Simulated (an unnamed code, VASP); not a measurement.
# Cross-check of Na28F27 (start site: Na_i (8-fold void)) between VASP and the unnamed code

One calculation is typed for both programs; each brings its own data sets. How far apart do they land? Of the first pair: The structure shown is the start of the unnamed-code relaxation below; VASP solves that cell, so the two are compared at the walk's first step.

Main program and level: unnamed code; plane waves, with VASP 6.6.1 beside it; HSE06.

### 1. The starting structure

The cell holds 55 atoms: 28 Na and 27 F. Its edges and angles: a = 9.816 Å, b = 9.816 Å, c = 9.816 Å, α = 60.0°, β = 60.0°, γ = 60.0°. It derives from NaF (NaF (Fm-3m)). Nearest the centre at fractional (0.250, 0.250, 0.917): Na28 at 0.01 Å, F40 at 2.04 Å, F31 at 2.04 Å, F34 at 2.04 Å, F29 at 2.05 Å, Na15 at 2.38 Å, Na10 at 2.39 Å, Na13 at 2.39 Å. The cell carries charge +1.

Coordinates:

```xyz
55
Lattice="0.0000 6.9412 6.9412 6.9412 0.0000 6.9412 6.9412 6.9412 0.0000" Properties=species:S:1:pos:R:3 pbc="T T T"
Na    6.9292    6.9282   13.8395
Na    9.2662    9.2632   13.8385
Na   11.5682   11.5662   13.8765
Na    2.5330    6.7122    9.0252
Na    4.6640    9.2642    9.2372
Na    6.9290   11.5282    9.2392
Na    4.6640    6.9282   11.5742
Na    6.9550    9.2372   11.5472
Na    9.2650   11.5282   11.5742
Na    6.7182    2.5300    9.0282
Na    9.2652    4.6640    9.2372
Na   11.5312    6.9280    9.2382
Na    2.5370    2.5390    4.8470
Na    4.6280    4.6270    4.6040
Na    6.7190    6.7190    4.8410
Na   11.5682    9.2352    6.9360
Na    6.9570    4.6250    6.9350
Na    9.2660    6.9270    6.9730
Na    6.9292    4.6630   11.5732
Na    9.2392    6.9550   11.5472
Na   11.5302    9.2640   11.5732
Na    9.2372   11.5662    6.9350
Na    4.6270    6.9560    6.9350
Na    6.9290    9.2630    6.9730
Na   11.5682   11.5652    9.2660
Na    6.9550    6.9540    9.2640
Na    9.2380    9.2360    9.2640
Na    8.1080    8.1000    3.4670
F     2.3380    2.3390    2.2830
F     4.6280    4.6270    2.3160
F     6.9240    6.9210    2.2890
F     4.6600    2.3150    4.6230
F     6.9370    4.5920    4.6240
F     9.2790    6.9140    4.6460
F     6.9380    2.3130    6.9010
F     9.2460    4.6250    6.9350
F    11.5690    6.9480    6.9360
F     2.3160    4.6620    4.6240
F     4.5920    6.9380    4.6240
F     6.9210    9.2750    4.6430
F     4.6260    4.6250    6.9350
F     6.9380    6.9360    6.9690
F     9.2560    9.2540    6.9700
F     6.9380    4.6580    9.2470
F     9.2530    6.9410    9.2510
F    11.5330    9.2550    9.2460
F     2.3150    6.9360    6.9010
F     4.6280    9.2450    6.9340
F     6.9500   11.5670    6.9360
F     4.6590    6.9370    9.2470
F     6.9410    9.2500    9.2510
F     9.2560   11.5290    9.2460
F     6.9420    6.9410   11.5610
F     9.2520    9.2510   11.5610
F    11.5690   11.5660   11.5530
```

### 2. The unnamed code: relaxation, HSE06

The unnamed code runs on its default PAW (the set named soft_2) files.

The two programs are compared at the cell with which this relaxation starts, whose forces are those of its first step.

input.yaml reads:

```yaml
crystal:
  checkpoint: "../qp1.relax.run"
  host: checkpoint
total_charge: 1
basis:
  ecutwfc: 420
  xc_grid: 2
hamiltonian:
  xc: hse06
kpoints:
  mp_grid: { grid: [1, 1, 1] }
scf:
  occupations: { method: fixed }
  max_iter: 100
output:
  forces: true
  charged_corrections:
    epsilon: 1.9
    static_epsilon: 5.29
    defect_position: [0.25, 0.25, 0.916667]
relax:
  f_tol: 0.03
  max_steps: 40
  escape_saddle: false
checkpoint:
  read: "../qp1.relax.run"
  write: "../qp1.hrelax.run"
  compress: false
  write_wavefunctions: true
  write_every: 100000
```

Started as:

```bash
dft run input.yaml --threads 32 --pin off --max-ram 84787MiB --backend cuda --events-out ev --progress --plain --runs-dir out --max-vram 78GiB
```

Numbers of over 12 decimals in the logs are rounded to 6 here.

The log of the run:

```text
Warning: checkpoint.read: hamiltonian.xc differs: saved pbesol, current hse06; the SCF iterates under this deck's functional from the saved state
crystal.checkpoint: the structure is that of <dir>, a `relax` run, at its step 5: its result, under pbesol at a charge of 1 e; 55 atoms read, 0 with a starting moment; this deck's functional is hse06; crystal.structure_sha256 for this input is
exact exchange: scf.exx.singularity resolves to wigner_seitz, which cuts the screened interaction at the faces of the exchange supercell's Wigner-Seitz cell, so that each pair interacts once, at the shortest of its separations (the periodic images that this leaves out come, for a point-like exchange hole, to about 0.017 eV on a filled level). The cut falls within the interaction's reach, and what an exchange supercel
Engine: dft, aarch64-unknown-linux-gnu
Pseudopotentials: kind: paw
Pseudopotential: Na, paw, valence charge 9, recommended cutoff 420 eV (normal), Na.paw
Pseudopotential: F, paw, valence charge 7, recommended cutoff 420 eV (normal), F.paw
Functional definition: HSE06
  parameter a = 0.25
  parameter omega = 0.11/bohr
  exchange = pbe_x - a*pbe_x_sr(omega) + a*exact_x_sr(omega)
  correlation = pbe_c
davidson cushion auto → on  (no smearing: the cushion is to keep the highest requested band from converging to the state above it; pin scf.eigensolver.cushion to override)
device memory: the entry about to start is reckoned to put 2.8 GiB on a device that reports 182.5 GiB free (of which the cap on the GPU budget leaves the run 78.0 GiB)
GPU FFT provider: cuFFT
GPU libraries: cuBLAS 13.8.1, cuFFT 12.4.0, cuSOLVER 12.3.2
GPU matrix products: emulated (plane waves: as basis.precision tells), large ones in fixed point in workspaces of 1.00 GiB
Crystal: 55 atoms, lattice volume = 668.870 Å³
Basis set: ecut = 420 eV, 13107 PW (Γ), exchange–correlation on 144×144×144 points (8 copies of the dense FFT grid, shifted against one another)
Bands: 275, of which v1, the nominal top of the filled ones, is band 220 counted from 1 (219 counted from 0)
Symmetry: 1 space group operations
Space group: P1 (ITA 1), of the structure as read, at distance tolerance 8.7e-5 Å
k-points: 1
Non-local potential: Na, projectors of the file, l = 0: 3, l = 1: 2, l = 2: 1
Non-local potential: F, projectors of the file, l = 0: 2, l = 1: 2, l = 2: 1
PAW form: soft (Blöchl's): semilocal exchange-correlation on the pseudo side does not see the compensation charge
PAW frozen core: Na, regenerated for the run's functional, and the local potential with it (the file was generated under x = pbe(κ = 0.804, μ = 0.219515), c = pbe(β = 0.066725))
PAW frozen core: F, regenerated for the run's functional, and the local potential with it (the file was generated under x = pbe(κ = 0.804, μ = 0.219515), c = pbe(β = 0.066725))
PAW one-centre angular grid: Na, 110 points (default); XC on 96 Gauss nodes
PAW one-centre angular grid: F, 110 points (default); XC on 64 Gauss nodes
Initial density: read from a saved state, or passed on in memory by an earlier SCF of this step, an earlier step, the calling program or the single point that the run made first
Initial wavefunctions: pseudopotential atomic-orbital guess
GPU buffer pool allocated for 373248 grid points (all kernels)
GPU transforms: local potential and band sums: pruned to the plane-wave sphere, on 72×72×72
Functional: x = pbe(κ = 0.804, μ = 0.219515), c = pbe(β = 0.066725), warm-up for x = pbe(κ = 0.804, μ = 0.219515) + 0.25 (exact − pbe) at short range (hse, ω = 0.207870 Å⁻¹), c = pbe(β = 0.066725); HSE06 as pw.x's `hse` composes it (authors' and Libxc's form: `xc: wpbeh`)
iter 1 solved again at ethr=1.57e-4 eV; its pass at ethr=1.00e-1 eV (dr2=6.92e-1 eV) is discarded
SCF iter   1: F=—  HF=-63520.675283 eV  |Δ(HF+E_count)|=         —  Δρ=1.21e-2  dr2=6.04e-1  Hψ=1836
preconditioner: auto → none  [insulator: Δε(μ)=6.380 eV  Ē_g=23.616 eV  n_scr=168 (ndim 8)  ℏωp=28.1 eV  f_vac=0.109]
SCF iter   2: F=—  HF=-63520.522412 eV  |Δ(HF+E_count)|=   1.53e-1  Δρ=5.76e-3  dr2=1.22e-1  Hψ=772
iter 3 solved again at ethr=1.67e-7 eV; its pass at ethr=2.78e-5 eV (dr2=7.36e-4 eV) is discarded
SCF iter   3: F=—  HF=-63520.484322 eV  |Δ(HF+E_count)|=   3.81e-2  Δρ=4.10e-4  dr2=7.67e-4  Hψ=1335
SCF iter   4: F=—  HF=-63520.484287 eV  |Δ(HF+E_count)|=   3.51e-5  Δρ=1.13e-4  dr2=5.26e-5  Hψ=797
SCF iter   5: F=—  HF=-63520.484353 eV  |Δ(HF+E_count)|=   6.54e-5  Δρ=7.20e-5  dr2=2.13e-5  Hψ=771
SCF iter   6: F=—  HF=-63520.484347 eV  |Δ(HF+E_count)|=   5.73e-6  Δρ=8.18e-6  dr2=1.71e-7  Hψ=717
SCF iter   7: F=-63520.484347 eV  HF=-63520.484347 eV  |Δ(HF+E_count)|=   4.16e-7  Δρ=2.36e-6  dr2=1.48e-8  Hψ=892
SCF 1 converged in 7 iterations: F = -63520.484347 eV  dr2 = 1.48e-8
  greatest PAW one-centre occupation: 1.000 electrons in one spin orbital (limit 2), on the Na atom at site 54 (counted from 0), in its partial waves of l = 0
device memory: the entry about to start is reckoned to put 3.8 GiB (of the 3.9 GiB reckoned in all, the device holds 0.1 GiB already) on a device that reports 182.4 GiB free (of which the cap on the GPU budget leaves the run 77.9 GiB)
GPU FFT provider: cuFFT
GPU libraries: cuBLAS 13.8.1, cuFFT 12.4.0, cuSOLVER 12.3.2
[...]
preconditioner: auto → none  [insulator: Δε(μ)=8.503 eV  Ē_g=26.710 eV  n_scr=168 (ndim 8)  ℏωp=28.1 eV  f_vac=0.114]
SCF iter   2: F=—  HF=-63521.103546 eV  |Δ(HF+E_count)|=   1.67e-1  Δρ=5.04e-3  dr2=5.43e-2  Hψ=697
SCF iter   3: F=—  HF=-63521.175336 eV  |Δ(HF+E_count)|=   7.18e-2  Δρ=1.87e-3  dr2=1.85e-2  Hψ=642
SCF iter   4: F=—  HF=-63521.169044 eV  |Δ(HF+E_count)|=   6.29e-3  Δρ=5.85e-4  dr2=2.00e-3  Hψ=605
SCF iter   5: F=—  HF=-63521.168622 eV  |Δ(HF+E_count)|=   4.23e-4  Δρ=1.29e-4  dr2=3.31e-4  Hψ=732
SCF iter   6: F=—  HF=-63521.170477 eV  |Δ(HF+E_count)|=   1.86e-3  Δρ=3.43e-4  dr2=5.01e-4  Hψ=982
SCF iter   7: F=-63521.170309 eV  HF=-63521.170314 eV  |Δ(HF+E_count)|=   1.63e-4  Δρ=3.53e-5  dr2=1.63e-5  Hψ=890
SCF 2 stopped early in 7 iterations: F = -63521.170309 eV  dr2 = 1.63e-5
  Residual-converged pass: ⟨swp⟩=3.0  Hψ=664  notcnv=0  max |occ|·‖R‖ = 5.5e-6 eV (tolerance 6.7e-6 eV)  dr2=1.63e-5  dr2_onsite=3.91e-7  max |Δocc| = 0.0e0
  greatest PAW one-centre occupation: 1.000 electrons in one spin orbital (limit 2), on the Na atom at site 24 (counted from 0), in its partial waves of l = 1
hybrid outer 1: dexx = +9.130e-2 eV, tail = 1.69e-4 eV
GPU FFT provider: cuFFT
GPU libraries: cuBLAS 13.8.1, cuFFT 12.4.0, cuSOLVER 12.3.2
GPU matrix products: emulated (plane waves: as basis.precision tells), large ones in fixed point in workspaces of 1.00 GiB
GPU buffer pool allocated for 373248 grid points (all kernels)
GPU transforms: local potential and band sums: pruned to the plane-wave sphere, on 72×72×72
Exchange kernel: α = 0.2500, screened, ω = 0.2079 Å⁻¹, Wigner–Seitz truncation, v(0) = 847.1960 eV·Å³, q-mesh 1×1×1, nearest image of the exchange supercell L = 9.82 Å, pair-density grid 40×40×40, without the augmentation charges, whose exchange is taken in its separable form (sized by the pseudopotential files, 54×54×54 at the most)
Frozen-core exchange: fock
SCF iter   1: F=—  HF=-63521.170287 eV  |Δ(HF+E_count)|=         —  Δρ=8.54e-5  dr2=3.25e-5  Hψ=690
preconditioner: auto → none  [insulator: Δε(μ)=8.396 eV  Ē_g=26.617 eV  n_scr=168 (ndim 8)  ℏωp=28.1 eV  f_vac=0.145]
SCF iter   2: F=—  HF=-63521.170276 eV  |Δ(HF+E_count)|=   1.11e-5  Δρ=1.78e-5  dr2=5.79e-7  Hψ=804
SCF iter   3: F=—  HF=-63521.170277 eV  |Δ(HF+E_count)|=   1.66e-6  Δρ=6.39e-6  dr2=1.23e-7  Hψ=888
SCF iter   4: F=-63521.170277 eV  HF=-63521.170277 eV  |Δ(HF+E_count)|=   5.21e-8  Δρ=2.30e-6  dr2=2.29e-8  Hψ=861
SCF 3 converged in 4 iterations: F = -63521.170277 eV  dr2 = 2.29e-8
  Residual-converged pass: ⟨swp⟩=2.0  Hψ=357  notcnv=0  max |occ|·‖R‖ = 6.5e-6 eV (tolerance 6.7e-6 eV)  dr2=2.29e-8  dr2_onsite=1.61e-9  max |Δocc| = 0.0e0
hybrid outer 2: dexx = +1.796e-6 eV, tail = 8.19e-8 eV, Δε = 2.68e-3 eV (about 6.46e-5 eV left of the loop's levels), ΔF = 4.15e-4 eV/Å (tail 1.59e-4)
relax step   1: F+E_penalty+E_count = -63521.17027773 eV  Δ(F+E_penalty+E_count) = +0.000e0 eV  max|allowed force component| = 1.325e-2 eV/Å  Δτ_max = 0.0000 Å  (18 SCF iters, accepted)
hybrid SCF converged: 2 outer / 11 inner (+7 warm-up), last move |dexx| = 1.80e-6 eV, tail = 8.19e-8 eV
Stability not checked: this state was not tested for a lower state beside it, because the functional holds exact exchange (a hybrid, or Hartree-Fock), whose exchange loop this test does not read (fock_operator; see scf.lower_state_search)
Free energy (F): -63521.170278 eV
Frozen-core exchange: fock
Harris-Foulkes:  -63521.170278 eV  (|F-HF|=2.05e-8)
Internal energy: -63521.170278 eV  (E = F + TS)
E sigma→0 (E₀):  -63521.170278 eV
Fermi energy:    -0.352757 eV
--- Per-component energies (eV) ---
  E_band       = -7634.346255
  E_kinetic    = 9076.937729
  E_local      = -46722.836378  (includes V_loc(G=0)·N_el)
  E_nonlocal   = 5178.885428
  E_hartree    = 16628.429755
  E_xc         = -2632.230406
  E_vxc        = -3347.524463  (∫ρ·V_xc dr)
  E_exx        = -1929.481942  (= α·E_x^exact, valence–valence)
  E_paw        = -11512.483448  (= ΣΔE_a)
  E_vpaw       = -1217.762917  (= ΣTr[D̂ρ^β])
  E_aug_tail   = 0.054422  (compensation charges beyond the density's cutoff)
  E_ewald      = -31606.680559
  E_core_change = -1.764880  (= ΣΔE_core)
  E_smearing   = -0.000000  (= −TS)
  E_closure    = 0.000000  (closes the sum)
  E_deformation_potential = 13.333939  (in the stress; not in F)
  Σ components = -63521.170278   (vs F -63521.170278, Δ=-7.28e-12)
--- Forces (eV/Å), atoms counted from 1 ---
  atom   1  Na    -0.00273368    -0.00310651    -0.00607553
  atom   2  F     -0.00458308    -0.00771652     0.00555444
  atom   3  Na     0.00301491     0.00398121    -0.00569933
  atom   4  F     -0.00023266    -0.00177680     0.00547699
  atom   5  Na     0.00105013     0.00178166     0.00029331
  atom   6  F      0.00045738    -0.00002712     0.00198581
  [... 49 more lines of this table ...]
  max |Σ_I F_I| component: 4.50e-4 eV/Å
--- Charged-cell corrections in eV (Makov–Payne, q = +1.000 e, ε = 5.290) ---
  F (periodic)     = -63521.170278  (uncorrected; the corrections below are reported, never added to it)
  E_corr1          = +0.449495  (monopole, q²α_M/2εL)
  F Makov-Payne    = -63520.720782  (F + E_corr1; no measured alignment; for a localised charge, not one spread in a band: unchecked)
  no potential alignment in this run, which stands beside a crystal: run the host's input off dft write-host-input, and read the two finished runs by dft place-levels (neither reads a slab, a wire or a sheet, whose cell leaves a vacuum)
--- Band table (eV) ---
  k-point 0: bands = ["-51.9718", "-51.3538", "-51.3474", "-51.3384", "-51.3343", "-50.5572", "-50.5536", "-50.5530", "-50.5522", "-50.5504", "-50.5491", "-50.4058", "-50.4027", "-50.4023", "-50.4015"
  guard bands above this table: 25 of the run's 275 bands. The solve was not asked for them (output.publish_guard_bands: true or output.eigenvalues: true publishes all)
--- Relaxed structure (1 steps of the walk, 1 accepted, 0 SCFs on fresh bases) ---
  F+E_penalty+E_count = -63521.17027773 eV   max|allowed force component| = 1.325e-2 eV/Å
  atoms:
    - { symbol: Na, position: [-0.0032295, -0.00298415, 0.00131995] }
    - { symbol: F, position: [0.164490, 0.164386, 0.172430] }
    - { symbol: Na, position: [-0.00330978, -0.00300717, 0.337899] }
    - { symbol: F, position: [0.166781, 0.166879, 0.499854] }
    - { symbol: Na, position: [-0.000598996, -0.000329473, 0.666889] }
    - { symbol: F, position: [0.164700, 0.165096, 0.832415] }
  [... 49 more lines of this table ...]
```

It took 2.8 s on 1 × NVIDIA GB200 (shared by up to 2 runs) with 32 threads of Arm Neoverse V2, shared host; peak memory 1.4 GiB.

[end of part 1 of 2]

[Lines on the potential files, build, host, timing and source positions are cut from VASP's logs without a mark.]

[Logs are printed without paths, hosts, clocks, repeated set-up lines and the standing remarks that a program may print on its own settings, such as how far it seeks lower states.]

[Hosts, paths, dates, database ids (printed as entryN), source tags and the programs' standing remarks are cut or masked in the printed files.]

[VASP runs that did not converge can be left out without a line of their own.]
